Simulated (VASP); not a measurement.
# MoPd (R-3m) in VASP: notebook, part 2 of 2

VASP 6.6.1. Earlier steps stand in the parts before.

## 5. Single point, PBEsol

This run uses another cell than the first one, of 16.27 Å³/atom, 1.077 times its volume.

INCAR reads:

```
PREC     = Accurate       # precision mode
ENCUT    = 520            # plane-wave cutoff, eV
EDIFF    = 1E-6           # SCF threshold, eV
ISMEAR   = 0              # smearing method
SIGMA    = 0.15           # smearing width, eV
LREAL    = F              # projectors in reciprocal space
LASPH    = T              # aspherical terms in the spheres
NELM     = 100            # most SCF steps
ALGO     = Normal         # electronic algorithm
ISIF     = 2              # what is computed and relaxed
LWAVE    = F              # write WAVECAR
LCHARG   = T              # write CHGCAR
GGA      = PS             # functional
LELF     = T              # ELF
LVHAR    = T            
NBANDS   = 19             # bands
```

KPOINTS reads:

```
regular mesh
0
Gamma
  12 12 12
```

POSCAR reads:

```
MoPd
1.0
    1.4104206692      0.8143067469      4.7209285056
   -1.4104206692      0.8143067469      4.7209285056
    0.0000000000     -1.6286135040      4.7209285056
Mo Pd
1 1
Direct
    0.0000000000      0.0000000000      0.0000000000
    0.5000000000      0.5000000000      0.5000000000
```

Potentials or basis: VASP PAW PBE potentials, release 64 (Mo_sv, Pd).

Run with:

```console
> cat potpaw_PBE.64/Mo_sv/POTCAR potpaw_PBE.64/Pd/POTCAR > POTCAR
> mpirun -np 1 vasp_std > vasp.out
```

OUTCAR:

```text
PREC = Accurate
   ENCUT = 520
   EDIFF = 1E-6
   ISMEAR = 0
   LREAL = F
   LASPH = T
   NELM = 100
   ISIF = 2
   GGA = PS

 ion  position               nearest neighbor table
   1  0.000  0.000  0.000-   2 2.87   2 2.87   2 2.87   2 2.87   2 2.87   2 2.87
   2  0.500  0.500  0.500-   1 2.87   1 2.87   1 2.87   1 2.87   1 2.87   1 2.87

  LATTYP: Found a trigonal (rhomboedric) cell.
 ALAT       =     4.9939511308
 COS(alpha) =     0.8404713299

  Lattice vectors:

 A1 = (   1.4104206692,   0.8143067469,   4.7209285056)
 A2 = (  -1.4104206692,   0.8143067469,   4.7209285056)
 A3 = (   0.0000000000,  -1.6286135040,   4.7209285056)

Analysis of symmetry for initial positions (statically):
=====================================================================
 Subroutine PRICEL returns:
 Original cell was already a primitive cell.

 Routine SETGRP: Setting up the symmetry group for a
 trigonal (rhombohedral) supercell.

 Subroutine GETGRP returns: Found 12 space group operations
 (whereof 12 operations were pure point group operations)
[... 156 lines left out ...]

 Free energy of the ion-electron system (eV)
  ---------------------------------------------------
  ext. energy  EPLUGINS =         0.00000000
  ---------------------------------------------------
  free energy    TOTEN  =       -17.41958559 eV

  energy without entropy =      -17.39371523  energy(sigma->0) =      -17.40665041

 E-fermi :  10.2017     XC(G=0): -13.0653

 val. band max:       10.1951552920   @ k =  -0.2500   0.2500   0.1667
 cond. band min:      10.2022291999   @ k =  -0.1667   0.4167   0.1667
 fundamental gap:      0.0070739080
 Fermi energy:        10.2017076375

 k-point     1 :       0.0000    0.0000    0.0000
  band No.  band energies     occupation
      1     -50.7962      2.00000
      2     -24.9863      2.00000
      3     -24.2571      2.00000
      4     -24.2571      2.00000
      5       3.0840      2.00000
      6       5.0163      2.00000
[... 505 lines left out ...]
      6       6.0738      2.00000
[... 11 lines left out ...]
     18      21.2620      0.00000
     19      22.0718      0.00000

 [... further k-points ...]
[... 5 lines left out ...]
  --------------------------------------------------------------------------------------
  -------------------------------------------------------------------------------------
  Total       -3.8555842     -3.8555842     -3.5860430      0.0000000      0.0000000      0.0000000
  in kB     -189.8827005   -189.8826993   -176.6081332      0.0000000      0.0000001      0.0000000
  external PRESSURE =    -185.4578443 kB  Pullay stress =       0.0000000 kB

 VOLUME and BASIS-vectors are now :
 -----------------------------------------------------------------------------
  energy-cutoff  :      520.00
  volume of cell :       32.53
      direct lattice vectors                 reciprocal lattice vectors
     1.410420669  0.814306747  4.720928506     0.354504164  0.204673075  0.070607579
    -1.410420669  0.814306747  4.720928506    -0.354504164  0.204673075  0.070607579
     0.000000000 -1.628613504  4.720928506     0.000000000 -0.409346150  0.070607579

 POSITION                                       TOTAL-FORCE (eV/Angst)
 -----------------------------------------------------------------------------------
      0.00000      0.00000      0.00000        -0.000000      0.000000     -0.000000
      0.00000     -0.00000      7.08139         0.000000     -0.000000      0.000000
 -----------------------------------------------------------------------------------
    total drift:                               -0.000000     -0.000000     -0.000000

  FREE ENERGIE OF THE ION-ELECTRON SYSTEM (eV)
  ---------------------------------------------------
  free  energy   TOTEN  =       -17.4195855850 eV

  energy  without entropy=      -17.3937152278  energy(sigma->0) =      -17.40665041
```

Run time: 3.3 min. Hardware: 1 thread of Intel Xeon Platinum 8259CL at 2.50GHz (Skylake/Cascade Lake), shared host; peak memory 0.32 GiB.

Results:

```
Free energy            : -17.4196 eV
Pressure               : -18.5 GPa
Band gap on the k mesh : zero (band 12 reaches 11.61 eV, above the bottom of band 13 at 9.30 eV)
```

Stress tensor (GPa, compression positive):
```
-18.99   0.00   0.00
  0.00 -18.99   0.00
  0.00   0.00 -17.66
```

Levels at points of the mesh, in eV from the Fermi level:
```
           k point  band 8  band 9  band 10  band 11  band 12  band 13  band 14  band 15  band 16  band 17
(0.00, 0.00, 0.00)   -2.98   -2.40    -2.18    -2.18    -0.06    -0.06     0.51     2.37     2.37     7.88
(0.50, 0.00, 0.00)   -3.04   -2.83    -2.21    -0.98    -0.54     0.91     3.36     3.98     5.54     8.02
(0.50, 0.50, 0.00)   -2.70   -2.42    -0.54     0.34     0.84     1.96     2.35     3.13     4.00     8.19
(0.50, 0.50, 0.50)   -2.87   -2.87    -1.81    -1.76    -1.76    -0.50    -0.50     1.92     1.92    12.21
```

Caveat: the PAW data sets were made with another functional, which shifts forces and pressure a little.

## 6. The runs side by side

| cell | gap on the mesh (eV) | pressure (GPa) |
| --- | --- | --- |
| a = 4.872 Å, angles 32.8°, 2 atoms | none | -4.5 |
| a = 4.913 Å, angles 32.8°, 2 atoms | none | -9.9 |
| a = 4.954 Å, angles 32.8°, 2 atoms | none | -14.6 |
| a = 4.994 Å, angles 32.8°, 2 atoms | none | -18.5 |

Alike in all rows: task single point; level PBEsol; potentials or basis VASP PAW PBE potentials, release 64 (Mo_sv, Pd); no spin polarisation; k mesh 12 × 12 × 12; cutoff (eV) 520; smearing gaussian 0.15 eV.

Caveats: the PAW data sets were made with another functional, which shifts forces and pressure a little.

Absolute energies hang on the potentials; compare differences alone.
